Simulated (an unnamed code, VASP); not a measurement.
# AlP: VASP beside the unnamed code

Wanted: the spread between two codes on one cell, functional and k mesh. The cell is taken from a series of runs on this material, whose earlier steps may have relaxed, scaled, displaced or heated it; both programs get it as it stands.

Method: plane waves, with VASP 6.6.1 beside it; PBE, in the unnamed code.

## (1) Set-up

It takes space group I-4m2 (No. 119, tetragonal). The conventional cell has a = 3.858 Å, b = 3.858 Å, c = 5.672 Å, α = 90.00°, β = 90.00°, γ = 90.00°. Al has 4 P at 2.39 Å nearest. Nearest to P lie 4 Al at 2.39 Å. Farther neighbours are not listed.

As a file:

```xyz
2
Lattice="0.0000 2.7277 2.8362 2.7277 0.0000 2.8362 2.7277 2.7277 0.0000" Properties=species:S:1:pos:R:3 pbc="T T T"
Al    0.0000    0.0000    0.0000
P     4.0916    4.0916    4.2543
```

## (2) VASP: zone-centre phonons, PBE, pair 1

Second derivatives magnify differences that forces hide, and they need a tight electronic threshold.

Lines of VASP's logs that name or quote its potential files are left out.

INCAR

```
SYSTEM = AlP
PREC = Accurate
ENCUT = 500
EDIFF = 1E-08
NELM = 120
ISMEAR = 0
SIGMA = 0.01
LREAL = .FALSE.
ALGO = Normal
GGA = PE
NBANDS = 10
LORBIT = 11
LWAVE = .FALSE.
LCHARG = .FALSE.
ISIF = 2
IBRION = 8
LEPSILON = .TRUE.
LASPH = .TRUE.
GGA_COMPAT = .FALSE.
EFERMI = MIDGAP
KPAR = 2
```

POSCAR

```
AlP
1.0
    0.0000000000      2.7277463738      2.8361858936
    2.7277463738      0.0000000000      2.8361858936
    2.7277463738      2.7277463738      0.0000000000
Al P
1 1
Direct
    0.0000000000      0.0000000000      0.0000000000
    0.7500000000      0.7500000000      0.7500000000
```

KPOINTS

```
Automatic mesh
0
Gamma
12 12 12
0 0 0
```

Potentials, in the order of the species: Al and P (PBE family, release 64).

Launch:

```
$ mpirun -np 2 vasp_std
```

Numbers of over 12 decimals in the logs are rounded to 6 here.

The log of the run:

```text
[banner, memory and clock lines left out]
running    2 mpi-ranks, on    1 nodes
 distrk:  each k-point on    1 cores,    2 groups
 distr:  one band on    1 cores,    1 groups

 POSCAR found type information on POSCAR AlP
 POSCAR found :  2 types and       2 ions
 LDA part: xc-table for (Slater+PW92), standard interpolation
 POSCAR, INCAR and KPOINTS ok, starting setup
 FFT: planning ... GRIDC
 FFT: planning ... GRID_SOFT
 FFT: planning ... GRID
 WAVECAR not read
 entering main loop
       N       E                     dE             d eps       ncg     rms          rms(c)
DAV:   1     0.112539322998E+02    0.11254E+02   -0.30123E+03  3276   0.585E+02
DAV:   2    -0.987837592246E+01   -0.21132E+02   -0.20361E+02  4280   0.892E+01
DAV:   3    -0.106992029716E+02   -0.82083E+00   -0.81965E+00  4114   0.179E+01
DAV:   4    -0.107057445100E+02   -0.65415E-02   -0.65409E-02  4122   0.192E+00
DAV:   5    -0.107058433731E+02   -0.98863E-04   -0.98862E-04  4084   0.214E-01    0.436E+00
DAV:   6    -0.104053141987E+02    0.30053E+00   -0.66338E-01  3584   0.320E+00    0.275E+00
DAV:   7    -0.103666669253E+02    0.38647E-01   -0.21281E-01  3948   0.200E+00    0.141E+00
DAV:   8    -0.103670991324E+02   -0.43221E-03   -0.15342E-02  3624   0.645E-01    0.242E-01
DAV:   9    -0.103670240095E+02    0.75123E-04   -0.73457E-04  3678   0.159E-01    0.103E-01
DAV:  10    -0.103672010363E+02   -0.17703E-03   -0.28868E-04  3608   0.961E-02    0.169E-02
DAV:  11    -0.103672023494E+02   -0.13131E-05   -0.31459E-05  4356   0.251E-02    0.803E-03
DAV:  12    -0.103672030943E+02   -0.74487E-06   -0.14349E-06  3644   0.800E-03    0.444E-03
DAV:  13    -0.103672034761E+02   -0.38178E-06   -0.68345E-07  3672   0.415E-03    0.182E-03
DAV:  14    -0.103672034388E+02    0.37206E-07   -0.20594E-08  3938   0.844E-04    0.124E-03
DAV:  15    -0.103672034160E+02    0.22821E-07   -0.40918E-09  1948   0.335E-04    0.359E-04
DAV:  16    -0.103672034106E+02    0.54549E-08   -0.84479E-10  1744   0.163E-04
   1 F= -.10367203E+02 E0= -.10367203E+02  d E =0.000000E+00
 Linear response reoptimize wavefunctions to high precision
DAV:   1    -0.103672034108E+02   -0.24033E-09   -0.10686E-10  2132   0.658E-05
DAV:   2    -0.103672034108E+02    0.11255E-10   -0.14586E-11  1706   0.273E-05
 Linear response G [H, r] |phi>, progress :
  Direction:   1
       N       E                     dE             d eps       ncg     rms
RMM:   1    -0.404233171828E+02   -0.40423E+02    0.29631E+00  8455   0.440E+01
RMM:   2    -0.305838442227E+02    0.98395E+01   -0.41763E+00  5380   0.121E+01
RMM:   3    -0.305666772648E+02    0.17167E-01   -0.13188E-01  5451   0.216E+00
RMM:   4    -0.305651464408E+02    0.15308E-02   -0.36334E-03  5700   0.357E-01
RMM:   5    -0.305650865505E+02    0.59890E-04   -0.30288E-04  5705   0.674E-02
RMM:   6    -0.305650711358E+02    0.15415E-04   -0.32025E-05  5884   0.150E-02
RMM:   7    -0.305650691864E+02    0.19494E-05   -0.54067E-06  5870   0.345E-03
RMM:   8    -0.305650689296E+02    0.25682E-06   -0.24497E-06  6193   0.903E-04
RMM:   9    -0.305650687525E+02    0.17704E-06   -0.11765E-06  5611   0.255E-04
RMM:  10    -0.305650686348E+02    0.11775E-06   -0.24994E-06  4188   0.937E-05
RMM:  11    -0.305650686379E+02   -0.30933E-08   -0.35425E-06  3135   0.584E-05
RMM:  12    -0.305650686379E+02    0.99618E-11    0.58537E-07  2529   0.531E-05
RMM:  13    -0.305650686387E+02   -0.85343E-09    0.56344E-07  1989   0.531E-05
RMM:  14    -0.305650686480E+02   -0.92180E-08    0.65452E-07  1729   0.531E-05
RMM:  15    -0.305650686434E+02    0.45954E-08   -0.11193E-07  1566   0.530E-05
 Linear response G [H, r] |phi>, progress :
  Direction:   2
       N       E                     dE             d eps       ncg     rms
RMM:   1    -0.337166412456E+02   -0.33717E+02    0.42026E+01  8319   0.423E+01
RMM:   2    -0.270002482305E+02    0.67164E+01   -0.34415E+00  5360   0.111E+01
RMM:   3    -0.269861793854E+02    0.14069E-01   -0.11505E-01  5435   0.198E+00
RMM:   4    -0.269847639980E+02    0.14154E-02   -0.32808E-03  5689   0.333E-01
RMM:   5    -0.269847137043E+02    0.50294E-04   -0.27379E-04  5708   0.640E-02
RMM:   6    -0.269847002469E+02    0.13457E-04   -0.28085E-05  5903   0.144E-02
RMM:   7    -0.269846985784E+02    0.16685E-05   -0.44601E-06  5891   0.334E-03
RMM:   8    -0.269846980972E+02    0.48122E-06    0.16452E-06  6173   0.878E-04
RMM:   9    -0.269846981011E+02   -0.39115E-08    0.31997E-06  5545   0.245E-04
RMM:  10    -0.269846981356E+02   -0.34509E-07   -0.22910E-07  4211   0.903E-05
RMM:  11    -0.269846981302E+02    0.54334E-08    0.21547E-06  3231   0.556E-05
RMM:  12    -0.269846981306E+02   -0.43760E-09    0.14613E-07  2525   0.501E-05
RMM:  13    -0.269846981303E+02    0.34808E-09    0.47449E-07  2024   0.501E-05
RMM:  14    -0.269846981303E+02   -0.92015E-11    0.55238E-07  1730   0.501E-05
RMM:  15    -0.269846981303E+02   -0.44516E-10   -0.21077E-07  1542   0.500E-05
 Linear response G [H, r] |phi>, progress :
  Direction:   3
[...]
Linear response to external field, progress :
  Direction:   1
       N       E                     dE             d eps       ncg     rms          rms(c)
RMM:   1    -0.871504410536E+00   -0.87150E+00   -0.35244E+00 22134   0.334E+00
RMM:   2    -0.902733482399E+00   -0.31229E-01   -0.13416E-02 15674   0.683E-01    0.145E+00
[...]
RMM:   5    -0.942301714085E+00   -0.26820E-01   -0.14931E-03  9035   0.248E-01    0.605E-02
RMM:   6    -0.942502627160E+00   -0.20091E-03   -0.51632E-05  9575   0.385E-02    0.407E-02
RMM:   7    -0.943829257348E+00   -0.13266E-02   -0.32814E-05  9071   0.345E-02    0.593E-03
RMM:   8    -0.943866189912E+00   -0.36933E-04   -0.12789E-06  9823   0.467E-03    0.880E-04
RMM:   9    -0.943919099847E+00   -0.52910E-04   -0.20876E-07  9307   0.272E-03    0.120E-03
RMM:  10    -0.943915310073E+00    0.37898E-05    0.70500E-09  9971   0.575E-04    0.354E-04
RMM:  11    -0.943912607590E+00    0.27025E-05    0.65850E-08  9493   0.229E-04    0.582E-05
RMM:  12    -0.943914632604E+00   -0.20250E-05    0.88988E-09  7572   0.588E-05    0.772E-06
 change of polarisation eV/A/(eV/A) component  3 :     0.585     0.134     1.715
 dielectric tensor                  component  3 :     2.508     0.574     8.351
 Linear response DOF=           4
 Linear response progress:
  Degree of freedom:   1/  4
       N       E                     dE             d eps       ncg     rms          rms(c)
RMM:   1    -0.710948702638E-02   -0.71095E-02   -0.15856E-03 23758   0.567E-01
RMM:   2    -0.582673482867E-02    0.12828E-02   -0.51666E-04 14710   0.143E-01    0.616E-02
RMM:   3    -0.574662359450E-02    0.80111E-04   -0.28548E-05 15544   0.338E-02    0.377E-02
RMM:   4    -0.569893633083E-02    0.47687E-04   -0.25237E-05 14792   0.336E-02    0.499E-03
RMM:   5    -0.568082183045E-02    0.18115E-04   -0.15158E-06 15857   0.776E-03    0.107E-03
RMM:   6    -0.567593202263E-02    0.48898E-05   -0.10940E-07 16077   0.177E-03    0.582E-04
RMM:   7    -0.567388072221E-02    0.20513E-05   -0.27779E-08 15801   0.770E-04    0.132E-04
RMM:   8    -0.567360697074E-02    0.27375E-06   -0.54424E-09 16221   0.232E-04    0.391E-05
RMM:   9    -0.567367240412E-02   -0.65433E-07   -0.30673E-09 16371   0.677E-05    0.102E-05
RMM:  10    -0.567365807934E-02    0.14325E-07   -0.76914E-10 16703   0.189E-05    0.424E-06
RMM:  11    -0.567365711963E-02    0.95972E-09   -0.86081E-10 16850   0.546E-06    0.773E-07
 first order change of Fermi-energy  -0.12430E-04
 force on displaced ion       1 direction 1 :  -9.271   0.000   0.000
 Born effective charge ion    1 direction 1 :   2.206   0.000   0.000
 Linear response progress:
  Degree of freedom:   2/  4
       N       E                     dE             d eps       ncg     rms          rms(c)
RMM:   1    -0.718937760937E-02   -0.71894E-02    0.48576E-04 13609   0.582E-01
RMM:   2    -0.600559825718E-02    0.11838E-02   -0.49954E-04  8733   0.141E-01    0.650E-02
RMM:   3    -0.593562174595E-02    0.69977E-04   -0.30725E-05  9183   0.352E-02    0.392E-02
RMM:   4    -0.590841931732E-02    0.27202E-04   -0.25762E-05  8649   0.325E-02    0.683E-03
RMM:   5    -0.589182152114E-02    0.16598E-04   -0.18125E-06  9205   0.906E-03    0.106E-03
RMM:   6    -0.588753590943E-02    0.42856E-05   -0.77437E-08  9411   0.179E-03    0.599E-04
RMM:   7    -0.588521240631E-02    0.23235E-05   -0.18028E-08  9275   0.795E-04    0.129E-04
RMM:   8    -0.588502495719E-02    0.18745E-06   -0.98033E-10  9511   0.208E-04    0.466E-05
RMM:   9    -0.588503626361E-02   -0.11306E-07   -0.39458E-10  9438   0.790E-05    0.103E-05
RMM:  10    -0.588501540912E-02    0.20854E-07   -0.75167E-10  9856   0.167E-05    0.500E-06
RMM:  11    -0.588501193149E-02    0.34776E-08   -0.12667E-09  9562   0.551E-06    0.761E-07
 first order change of Fermi-energy  -0.13376E+01
 force on displaced ion       1 direction 3 :  -0.000  -0.000  -9.454
 Born effective charge ion    1 direction 3 :   0.000   0.000   2.358
 Linear response progress:
  Degree of freedom:   3/  4
       N       E                     dE             d eps       ncg     rms          rms(c)
RMM:   1    -0.496703829945E-01   -0.49670E-01    0.43358E-02 22662   0.146E+00
RMM:   2    -0.485652146659E-01    0.11052E-02   -0.10544E-03 14734   0.215E-01    0.108E-01
RMM:   3    -0.488694354038E-01   -0.30422E-03   -0.11942E-04 15321   0.558E-02    0.588E-02
RMM:   4    -0.493767220439E-01   -0.50729E-03   -0.84051E-05 15325   0.438E-02    0.139E-02
RMM:   5    -0.493897883852E-01   -0.13066E-04   -0.48510E-06 15891   0.138E-02    0.610E-03
RMM:   6    -0.493888928784E-01    0.89551E-06   -0.59386E-08 16466   0.178E-03    0.509E-03
RMM:   7    -0.493892691794E-01   -0.37630E-06   -0.81610E-08 15616   0.154E-03    0.313E-04
RMM:   8    -0.493885455416E-01    0.72364E-06   -0.22120E-09 16581   0.191E-04    0.175E-04
RMM:   9    -0.493883401796E-01    0.20536E-06   -0.13208E-09 15956   0.111E-04    0.500E-05
RMM:  10    -0.493884608582E-01   -0.12068E-06   -0.62977E-09 17133   0.173E-05    0.118E-05
RMM:  11    -0.493884826045E-01   -0.21746E-07   -0.41509E-09 16519   0.827E-06    0.149E-06
RMM:  12    -0.493884815735E-01    0.10310E-08    0.14255E-08 15966   0.273E-06    0.601E-07
 first order change of Fermi-energy   0.55329E-04
 force on displaced ion       2 direction 1 :  -9.271  -0.000   0.000
 Born effective charge ion    2 direction 1 :  -2.208   0.000   0.000
 Linear response progress:
  Degree of freedom:   4/  4
       N       E                     dE             d eps       ncg     rms          rms(c)
RMM:   1    -0.499445917388E-01   -0.49945E-01    0.47285E-02 13065   0.147E+00
RMM:   2    -0.489330287090E-01    0.10116E-02   -0.11128E-03  8698   0.221E-01    0.114E-01
RMM:   3    -0.492517489784E-01   -0.31872E-03   -0.14443E-04  8945   0.602E-02    0.611E-02
RMM:   4    -0.497827507579E-01   -0.53100E-03   -0.10047E-04  8937   0.469E-02    0.146E-02
RMM:   5    -0.497987607737E-01   -0.16010E-04   -0.55582E-06  9291   0.148E-02    0.642E-03
RMM:   6    -0.497983367142E-01    0.42406E-06   -0.63500E-08  9574   0.191E-03    0.539E-03
RMM:   7    -0.497993577752E-01   -0.10211E-05   -0.86768E-08  9139   0.161E-03    0.397E-04
RMM:   8    -0.497988479642E-01    0.50981E-06   -0.93724E-10  9654   0.204E-04    0.165E-04
RMM:   9    -0.497985746075E-01    0.27336E-06    0.49349E-10  9286   0.122E-04    0.580E-05
RMM:  10    -0.497987159136E-01   -0.14131E-06   -0.16728E-10  9940   0.191E-05    0.862E-06
RMM:  11    -0.497987352334E-01   -0.19320E-07    0.43279E-09  9606   0.877E-06    0.177E-06
RMM:  12    -0.497987334592E-01    0.17742E-08    0.11444E-09  9410   0.263E-06    0.170E-06
 first order change of Fermi-energy   0.13383E+01
 force on displaced ion       2 direction 3 :   0.000   0.000  -9.454
 Born effective charge ion    2 direction 3 :   0.000   0.000  -2.359
 Born effective charges drift removed
 Linear response finished
```

Hardware: 2 MPI ranks of Intel Xeon Platinum 8375C at 2.90GHz (Ice Lake), shared host.

From OUTCAR (step 2):

```text
ion  position               nearest neighbor table
   1  0.000  0.000  0.000-   2 2.39   2 2.39   2 2.39   2 2.39
   2  0.750  0.750  0.750-   1 2.39   1 2.39   1 2.39   1 2.39

  LATTYP: Found a body centered tetragonal cell.
 ALAT       =     3.8576159165
 C/A-ratio  =     1.4704345663

 Subroutine GETGRP returns: Found  8 space group operations
 (whereof  8 operations were pure point group operations)

The static configuration has the point symmetry D_2d.

 Found    163 irreducible k-points:

   k-points           NKPTS =    163   k-points in BZ     NKDIM =    163   number of bands    NBANDS=     10

   dimension x,y,z NGX =    30 NGY =   30 NGZ =   28
   dimension x,y,z NGXF=    60 NGYF=   60 NGZF=   56

   ENCUT  =  500.0 eV  36.75 Ry    6.06 a.u.   7.17  7.17  7.03*2*pi/ulx,y,z

   NELECT =       8.0000    total number of electrons

 k-points in reciprocal lattice and weights: Automatic mesh
   0.00000000  0.00000000  0.00000000       0.001
   0.08333333 -0.00000000  0.00000000       0.005
   0.16666667 -0.00000000  0.00000000       0.005
   0.25000000 -0.00000000  0.00000000       0.005
   0.33333333 -0.00000000  0.00000000       0.005
   0.41666667 -0.00000000  0.00000000       0.005
   0.50000000 -0.00000000  0.00000000       0.002
   0.08333333  0.08333333  0.00000000       0.001
   0.16666667  0.08333333  0.00000000       0.005
[...]
-0.33333333  0.16666667  0.50000000       0.002
  -0.25000000  0.25000000  0.50000000       0.001

 average (electrostatic) potential at core
       1 -75.4583       2 -82.9243

  Total       -0.0189137     -0.0189137     -0.7390392      0.0000000      0.0000000     -0.0000000
  in kB       -0.7179822     -0.7179822    -28.0546841      0.0000000      0.0000000     -0.0000000
  external PRESSURE =      -9.8302161 kB  Pullay stress =       0.0000000 kB

  energy-cutoff  :      500.00
  volume of cell :       42.21
      direct lattice vectors                 reciprocal lattice vectors
     0.000000000  2.727746374  2.836185894    -0.183301499  0.183301499  0.176293099
     2.727746374  0.000000000  2.836185894     0.183301499 -0.183301499  0.176293099
     2.727746374  2.727746374  0.000000000     0.183301499  0.183301499 -0.176293099

 POSITION                                       TOTAL-FORCE (eV/Angst)
 -----------------------------------------------------------------------------------
      0.00000      0.00000      0.00000        -0.000000     -0.000000      0.000000
      4.09162      4.09162      4.25428         0.000000      0.000000      0.000000
 -----------------------------------------------------------------------------------
    total drift:                                0.000001      0.000001     -0.000000

 MACROSCOPIC STATIC DIELECTRIC TENSOR (including local field effects in DFT)
 ------------------------------------------------------
           8.132037     0.000000     0.000000
          -0.000000     8.132037    -0.000000
           0.000000     0.000000     8.350841
 ------------------------------------------------------

 PIEZOELECTRIC TENSOR (including local field effects)  for field in x, y, z        (C/m^2)
          XX          YY          ZZ          XY          YZ          ZX
  --------------------------------------------------------------------------------
  x     0.00000     0.00000     0.00000     0.00000     0.69356     0.00000
  y     0.00000    -0.00000    -0.00000     0.00000     0.00000     0.69356
  z     0.00000     0.00000     0.00000     0.67057     0.00000     0.00000

 BORN EFFECTIVE CHARGES (including local field effects) (in |e|, cummulative output)
 ---------------------------------------------------------------------------------
 ion    1
    1     2.20727     0.00000     0.00000
    2     0.00000     2.20727     0.00000
    3     0.00000     0.00000     2.35834
 ion    2
    1    -2.20727     0.00000     0.00000
    2     0.00000    -2.20727     0.00000
    3     0.00000     0.00000    -2.35834

 Eigenvectors and eigenvalues of the dynamical matrix
 ----------------------------------------------------

   1 f  =   12.658367 THz    79.534863 2PiTHz  422.237657 cm-1    52.350774 meV
             X         Y         Z           dx          dy          dz
      0.000000  0.000000  0.000000     0.000000    0.000000   -0.731064
      4.091620  4.091620  4.254279     0.000000    0.000000    0.682309

   2 f  =   12.535459 THz    78.762612 2PiTHz  418.137905 cm-1    51.842470 meV
             X         Y         Z           dx          dy          dz
      0.000000  0.000000  0.000000    -0.731057    0.000000    0.000000
      4.091620  4.091620  4.254279     0.682316    0.000000    0.000000

   3 f  =   12.535459 THz    78.762612 2PiTHz  418.137905 cm-1    51.842470 meV
             X         Y         Z           dx          dy          dz
      0.000000  0.000000  0.000000     0.000000   -0.731057   -0.000000
      4.091620  4.091620  4.254279     0.000000    0.682316    0.000000

   4 f/i=    0.000060 THz     0.000378 2PiTHz    0.002006 cm-1     0.000249 meV
             X         Y         Z           dx          dy          dz
      0.000000  0.000000  0.000000     0.000000   -0.682316    0.000004
      4.091620  4.091620  4.254279     0.000000   -0.731057    0.000005

   5 f/i=    0.000060 THz     0.000378 2PiTHz    0.002006 cm-1     0.000249 meV
             X         Y         Z           dx          dy          dz
      0.000000  0.000000  0.000000    -0.682316    0.000000    0.000000
      4.091620  4.091620  4.254279    -0.731057    0.000000    0.000000

   6 f/i=    0.000073 THz     0.000460 2PiTHz    0.002441 cm-1     0.000303 meV
             X         Y         Z           dx          dy          dz
      0.000000  0.000000  0.000000     0.000000    0.000004    0.682309
      4.091620  4.091620  4.254279     0.000000    0.000005    0.731064

 MACROSCOPIC STATIC DIELECTRIC TENSOR IONIC CONTRIBUTION
 ------------------------------------------------------
           2.252992     0.000000     0.000000
           0.000000     2.252992     0.000000
           0.000000     0.000000     2.522250
 ------------------------------------------------------

 ELASTIC MODULI CONTR FROM IONIC RELAXATION (kBar)
 Direction    XX          YY          ZZ          XY          YZ          ZX
 --------------------------------------------------------------------------------
 XX           0.0000      0.0000      0.0000      0.0000      0.0000      0.0000
 YY           0.0000      0.0000      0.0000      0.0000      0.0000      0.0000
 ZZ           0.0000      0.0000      0.0000      0.0000      0.0000      0.0000
 XY           0.0000      0.0000      0.0000   -190.0221      0.0000      0.0000
 YZ           0.0000      0.0000      0.0000      0.0000   -204.2938      0.0000
 ZX           0.0000      0.0000      0.0000      0.0000      0.0000   -192.2205
 --------------------------------------------------------------------------------

 PIEZOELECTRIC TENSOR IONIC CONTR  for field in x, y, z        (C/m^2)
          XX          YY          ZZ          XY          YZ          ZX
  --------------------------------------------------------------------------------
  x     0.00000     0.00000     0.00000     0.00000    -0.63838     0.00000
  y     0.00000     0.00000     0.00000     0.00000     0.00000    -0.61923
  z     0.00000     0.00000     0.00000    -0.65143     0.00000     0.00000
```

[end of part 1 of 2]

[Lines on the potential files, build, host, timing and source positions are cut from VASP's logs without a mark.]

[Logs are printed without paths, hosts, clocks, repeated set-up lines and the standing remarks that a program may print on its own settings, such as how far it seeks lower states.]

[Hosts, paths, dates, database ids (printed as entryN), source tags and the programs' standing remarks are cut or masked in the printed files.]

[VASP runs that did not converge can be left out without a line of their own.]
